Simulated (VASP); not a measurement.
# CuSn3 (C2) in VASP: single point with PBE

Aim: the single point of CuSn3 with PBE.

Program: VASP 6.6.1. These are calculated values, not measurements. Logs are shortened: lines on timing, memory, paths and dates and some standing lists are left out, and cuts for length are marked.

## 1. The cell of the first run

The structure is monoclinic, space group C2 (No. 5). The conventional cell has a = 5.868 Å, b = 6.622 Å, c = 5.746 Å, α = 90.00°, β = 115.59°, γ = 90.00°. Within 3.5 Å of Cu (site symmetry 2) lie 9 Sn at 2.69 to 3.42 Å. Sn (site symmetry 2) has 8 Sn at 2.92 to 3.70 Å and 4 Cu at 3.41 to 3.42 Å within 3.9 Å. Sn (site symmetry 2) has 8 Sn at 2.92 to 3.70 Å and 4 Cu at 3.07 to 3.82 Å within 3.9 Å. Within 3.5 Å of Sn (site symmetry 2) lie 3 Cu at 2.69 to 3.00 Å and 4 Sn at 3.29 to 3.33 Å.

## 2. Single point, PBE (strained and its atoms moved)

Input file INCAR:

```
SYSTEM = CuSn3
  PREC = Accurate
  ENCUT = 520
  EDIFF = 1E-6
  ISMEAR = 0
  SIGMA = 0.1
  LREAL = .FALSE.
  LASPH = .TRUE.
  NELM = 100
  ALGO = Normal
  ISIF = 2
  LWAVE = .FALSE.
  LCHARG = .TRUE.
  GGA = PE
  LELF = .TRUE.
  LVHAR = .TRUE.
  NBANDS = 34
```

Input file KPOINTS:

```
Automatic mesh
0
G
  10 10 12
  0 0 0
```

Input file POSCAR:

```
CuSn3
1.0
   -2.1924440225      2.4898492087      5.1976256525
    2.4898492087     -2.1924440225      5.1976256525
    1.9236556625      1.9236556625     -5.0608571753
Cu Sn
1 3
Direct
    0.0524350218     -0.0524350218      0.0000000000
    0.7736747682      0.2263252318      0.5000000000
    0.2152872878      0.7847127122      0.5000000000
    0.4586029222      0.5413970778      0.0000000000
```

Potentials or basis: VASP PAW PBE potentials, release 64 (Cu, Sn_d).

On the command line:

```sh
cat potpaw_PBE.64/Cu/POTCAR potpaw_PBE.64/Sn_d/POTCAR > POTCAR
mpirun -np 1 vasp_std > vasp.out
```

OUTCAR:

```text
SYSTEM = CuSn3
   PREC = Accurate
   ENCUT = 520
   EDIFF = 1E-6
   ISMEAR = 0
   LREAL = .FALSE.
   LASPH = .TRUE.
   NELM = 100
   ISIF = 2
   GGA = PE

 ion  position               nearest neighbor table
   1  0.052  0.948  0.000-   4 2.69   4 3.00   4 3.00   3 3.07   3 3.07
   2  0.774  0.226  0.500-   3 2.92   3 2.96   3 2.96   4 3.33   4 3.33   4 3.55   4 3.55   3 3.70

   3  0.215  0.785  0.500-   2 2.92   2 2.96   2 2.96   1 3.07   1 3.07   4 3.29   4 3.29   4 3.53
                             4 3.53   2 3.70
   4  0.459  0.541  0.000-   1 2.69   1 3.00   1 3.00   3 3.29   3 3.29   2 3.33   2 3.33   3 3.53
                             3 3.53   2 3.55   2 3.55

  Warning from LATTYP: Got some problem with cell dimensions!
  Tried to take original basis but could not verify dimensions!
  LATTYP: Found a base centered monoclinic cell.
 ALAT       =     5.8678933513
 B/A-ratio  =     1.1284735755
 C/A-ratio  =     0.9791775596
 COS(beta)  =    -0.4319024881

  Lattice vectors:

 A1 = (   0.2687883600,  -4.4135048712,  -0.1367684772)
 A2 = (  -4.4135048712,   0.2687883600,  -0.1367684772)
 A3 = (   1.9236556625,   1.9236556625,  -5.0608571753)

Analysis of symmetry for initial positions (statically):
=====================================================================
 Subroutine PRICEL returns:
 Original cell was already a primitive cell.

 Routine SETGRP: Setting up the symmetry group for a
 base centered monoclinic supercell.

 Subroutine GETGRP returns: Found  2 space group operations
 (whereof  2 operations were pure point group operations)
 out of a pool of  4 trial point group operations.

The static configuration has the point symmetry C_2 .

Analysis of symmetry for dynamics (positions and initial velocities):
=====================================================================
 Subroutine PRICEL returns:
 Original cell was already a primitive cell.

 Routine SETGRP: Setting up the symmetry group for a
 base centered monoclinic supercell.

 Subroutine GETGRP returns: Found  2 space group operations
 (whereof  2 operations were pure point group operations)
 out of a pool of  4 trial point group operations.

The dynamic configuration has the point symmetry C_2 .

 Subroutine INISYM returns: Found  2 space group operations
 (whereof  2 operations are pure point group operations),
 and found     1 'primitive' translations

----------------------------------------------------------------------------------------

                                     Primitive cell

  volume of cell :     100.6787

  direct lattice vectors                    reciprocal lattice vectors
    -2.192444023  2.489849209  5.197625653     0.010898074  0.224468637  0.089463996
     2.489849209 -2.192444023  5.197625653     0.224468637  0.010898074  0.089463996
     1.923655663  1.923655663 -5.060857175     0.241727441  0.241727441 -0.013831507

  length of vectors
     6.166155390  6.166155390  5.745709492     0.241885806  0.241885806  0.342133924

  position of ions in fractional coordinates (direct lattice)
     0.052435022  0.947564978  0.000000000
     0.773674768  0.226325232  0.500000000
     0.215287288  0.784712712  0.500000000
     0.458602922  0.541397078  0.000000000

  ion indices of the primitive-cell ions
   primitive index   ion index
                 1           1
                 2           2
                 3           3
                 4           4

----------------------------------------------------------------------------------------

 KPOINTS: Automatic mesh

Automatic generation of k-mesh.
 Grid dimensions read from file:
 generate k-points for:   10   10   12

 Generating k-lattice:

  Cartesian coordinates                     Fractional coordinates (reciprocal lattice)
     0.001089807  0.022446864  0.008946400     0.100000000 -0.000000000  0.000000000
     0.022446864  0.001089807  0.008946400    -0.000000000  0.100000000  0.000000000
     0.020143953  0.020143953 -0.001152626     0.000000000  0.000000000  0.083333333

  Length of vectors
     0.024188581  0.024188581  0.028511160

  Shift w.r.t. Gamma in fractional coordinates (k-lattice)
     0.000000000  0.000000000  0.000000000

 Subroutine IBZKPT returns following result:
 ===========================================

 Found    337 irreducible k-points:

 Following reciprocal coordinates:
            Coordinates               Weight
  0.000000  0.000000  0.000000      1.000000
  0.100000  0.000000 -0.000000      4.000000
  0.200000  0.000000 -0.000000      4.000000
  0.300000  0.000000 -0.000000      4.000000
  0.400000  0.000000 -0.000000      4.000000
  0.500000  0.000000 -0.000000      2.000000
[... 16 lines left out ...]
  0.300000  0.300000 -0.000000      2.000000
  0.400000  0.300000 -0.000000      4.000000
 [... further k-points ...]
   k-points           NKPTS =    337   k-points in BZ     NKDIM =    337   number of bands    NBANDS=     34
   number of dos      NEDOS =    301   number of ions     NIONS =      4
   total plane-waves  NPLWV = 110592
   dimension x,y,z NGX =    48 NGY =   48 NGZ =   48
   dimension x,y,z NGXF=    96 NGYF=   96 NGZF=   96
   ions per type =               1   3
   NGX,Y,Z   is equivalent  to a cutoff of  12.94, 12.94, 13.89 a.u.
   NGXF,Y,Z  is equivalent  to a cutoff of  25.88, 25.88, 27.78 a.u.
 SYSTEM =  CuSn3
   PREC   = accura    normal or accurate (medium, high low for compatibility)
   ISTART =      0    job   : 0-new  1-cont  2-samecut
   ICHARG =      2    charge: 1-file 2-atom 10-const
   ISPIN  =      1    spin polarized calculation?
   LNONCOLLINEAR =      F non collinear calculations
   LSORBIT =      F    spin-orbit coupling
   LASPH  =      T    aspherical Exc in radial PAW
   ENCUT  =  520.0 eV  38.22 Ry    6.18 a.u.  11.46 11.46 10.68*2*pi/ulx,y,z
   NELM   =    100;   NELMIN=  2; NELMDL= -5     # of ELM steps
   EDIFF  = 0.1E-05   stopping-criterion for ELM
   LREAL  =      F    real-space projection
[... 7 lines left out ...]
   TEBEG  =    0.0;   TEEND  =   0.0 temperature during run
   PSTRESS=    0.0 pullay stress
   NELECT =      53.0000    total number of electrons
   NUPDOWN=      -1.0000    fix difference up-down
   EMIN   =  10.00;   EMAX   =-10.00  energy-range for DOS
   EFERMI =   0.00;   METHOD = LEGACY
   ISMEAR =     0;   SIGMA  =   0.10  broadening in eV -4-tet -1-fermi 0-gaus
   EFERMI_NEDOS =   21; number of points for ismear=-14 and -15
   IALGO  =     38    algorithm
   IMIX   =      4    mixing-type and parameters
     AMIX     =   0.40;   BMIX     =  1.00
     AMIX_MAG =   1.60;   BMIX_MAG =  1.00
  volume/ion in A,a.u.               =      25.17       169.85
  Fermi-wavevector in a.u.,A,eV,Ry     =   1.321866  2.497965 23.773879  1.747331
  Thomas-Fermi vector in A             =   2.451589
   LORBIT       =      0    0 simple, 1 ext, 2 COOP (PROOUT), +10 PAW based schemes
   GGA     = PE    functional components
   LHFCALC =     F    Hartree Fock is set to
   AEXX    =    0.0000 exact exchange contribution
   IVDW    =     0    specifies the selected vdW correction
   LEPSILON=     F    determine dielectric tensor
   LRPA    =     F    only Hartree local field effects (RPA)
 non-spin polarized calculation
 Gauss-broadening in eV      SIGMA  =   0.10
  energy-cutoff  :      520.00
  volume of cell :      100.68
 maximum number of plane-waves:      2730
 NGX is ok and might be reduce to    48
   NGX = 23   NGY = 23   NGZ = 21

 number of electron      53.0000006 magnetization

 Free energy of the ion-electron system (eV)
  ---------------------------------------------------
  ext. energy  EPLUGINS =         0.00000000
  ---------------------------------------------------
  free energy    TOTEN  =       -14.20510012 eV

  energy without entropy =      -14.19464156  energy(sigma->0) =      -14.19987084

 E-fermi :   7.1733     XC(G=0): -10.2658

 val. band max:        7.1711703321   @ k =  -0.4000  -0.0000   0.2500
 cond. band min:       7.1737132476   @ k =   0.5000   0.4000   0.0833
 fundamental gap:      0.0025429155
 Fermi energy:         7.1733142168

 k-point     1 :       0.0000    0.0000    0.0000
  band No.  band energies     occupation
      1     -14.6061      2.00000
      2     -14.4375      2.00000
      3     -14.4340      2.00000
      4     -14.4077      2.00000
      5     -14.3587      2.00000
      6     -14.3242      2.00000
[... 26 lines left out ...]
     33      13.9043      0.00000
     34      14.2428      0.00000

 k-point     2 :       0.1000    0.0000   -0.0000
  band No.  band energies     occupation
      1     -14.5973      2.00000
      2     -14.4351      2.00000
      3     -14.4270      2.00000
      4     -14.4062      2.00000
      5     -14.3635      2.00000
      6     -14.3195      2.00000
[... 26 lines left out ...]
     33      13.6327      0.00000
     34      14.4605      0.00000

 k-point     3 :       0.2000    0.0000   -0.0000
  band No.  band energies     occupation
      1     -14.5719      2.00000
      2     -14.4281      2.00000
      3     -14.4106      2.00000
      4     -14.3993      2.00000
      5     -14.3716      2.00000
      6     -14.3091      2.00000
[... 26 lines left out ...]
     33      12.4493      0.00000
     34      13.7419      0.00000

 k-point     4 :       0.3000    0.0000   -0.0000
  band No.  band energies     occupation
      1     -14.5326      2.00000
      2     -14.4190      2.00000
      3     -14.3966      2.00000
      4     -14.3899      2.00000
      5     -14.3662      2.00000
      6     -14.3081      2.00000
[... 26 lines left out ...]
     33      12.1170      0.00000
     34      13.1988      0.00000

 k-point     5 :       0.4000    0.0000   -0.0000
  band No.  band energies     occupation
      1     -14.4860      2.00000
      2     -14.4123      2.00000
      3     -14.3957      2.00000
      4     -14.3786      2.00000
      5     -14.3536      2.00000
      6     -14.3271      2.00000
[... 621 lines left out ...]
 k-point    22 :      -0.2000    0.2000    0.0000
  band No.  band energies     occupation
      1     -14.5806      2.00000
      2     -14.4231      2.00000
      3     -14.4153      2.00000
      4     -14.4059      2.00000
      5     -14.3731      2.00000
      6     -14.3008      2.00000
[... 26 lines left out ...]
     33      13.0300      0.00000
     34      13.1164      0.00000

 k-point    23 :       0.3000    0.3000   -0.0000
  band No.  band energies     occupation
      1     -14.4700      2.00000
      2     -14.4239      2.00000
      3     -14.3950      2.00000
      4     -14.3753      2.00000
      5     -14.3667      2.00000
      6     -14.3408      2.00000
[... 26 lines left out ...]
     33      12.8913      0.00000
     34      13.8861      0.00000

 k-point    24 :       0.4000    0.3000   -0.0000
  band No.  band energies     occupation
      1     -14.4734      2.00000
      2     -14.4524      2.00000
      3     -14.3977      2.00000
      4     -14.3883      2.00000
      5     -14.3449      2.00000
      6     -14.3276      2.00000
[... 26 lines left out ...]
     33      13.4751      0.00000
     34      14.7709      0.00000

 [... further k-points ...]
[... 5 lines left out ...]
  --------------------------------------------------------------------------------------
  -------------------------------------------------------------------------------------
  Total        0.5494879      0.5494879     -1.1152916     -0.2851962      0.5344959      0.5344957
  in kB        8.7444213      8.7444213    -17.7484874     -4.5385458      8.5058418      8.5058391
  external PRESSURE =      -0.0865482 kB  Pullay stress =       0.0000000 kB

 VOLUME and BASIS-vectors are now :
 -----------------------------------------------------------------------------
  energy-cutoff  :      520.00
  volume of cell :      100.68
      direct lattice vectors                 reciprocal lattice vectors
    -2.192444023  2.489849209  5.197625653     0.010898074  0.224468637  0.089463996
     2.489849209 -2.192444023  5.197625653     0.224468637  0.010898074  0.089463996
     1.923655663  1.923655663 -5.060857175     0.241727441  0.241727441 -0.013831507

 POSITION                                       TOTAL-FORCE (eV/Angst)
 -----------------------------------------------------------------------------------
      2.24433     -1.94693      5.19763         0.099914     -0.099914     -0.000000
     -0.17090      2.39196      2.66720         0.403670     -0.403670      0.000000
      2.44364     -0.22258      2.66720        -0.190543      0.190543     -0.000000
      0.34254     -0.04513      5.19763        -0.313040      0.313040      0.000000
 -----------------------------------------------------------------------------------
    total drift:                                0.000105     -0.000105      0.000000

  FREE ENERGIE OF THE ION-ELECTRON SYSTEM (eV)
  ---------------------------------------------------
  free  energy   TOTEN  =       -14.2051001238 eV

  energy  without entropy=      -14.1946415556  energy(sigma->0) =      -14.19987084
```

It took 29 min on 1 thread of Intel Xeon Platinum 8259CL at 2.50GHz (Skylake/Cascade Lake), shared host; peak memory 1 GiB.

Results:

```yaml
Free_energy: -14.2051 eV
Pressure: 0.0 GPa
Largest_force: 0.571 eV/Å
```

Forces on the atoms (eV/Å):
```
Cu   0.100 -0.100  0.000
Sn   0.404 -0.404  0.000
Sn  -0.191  0.191  0.000
Sn  -0.313  0.313  0.000
```

Caveat: the cell differs from its parent crystal (strained and its atoms moved); spin-orbit coupling is left out, which moves the levels of the heavy elements.
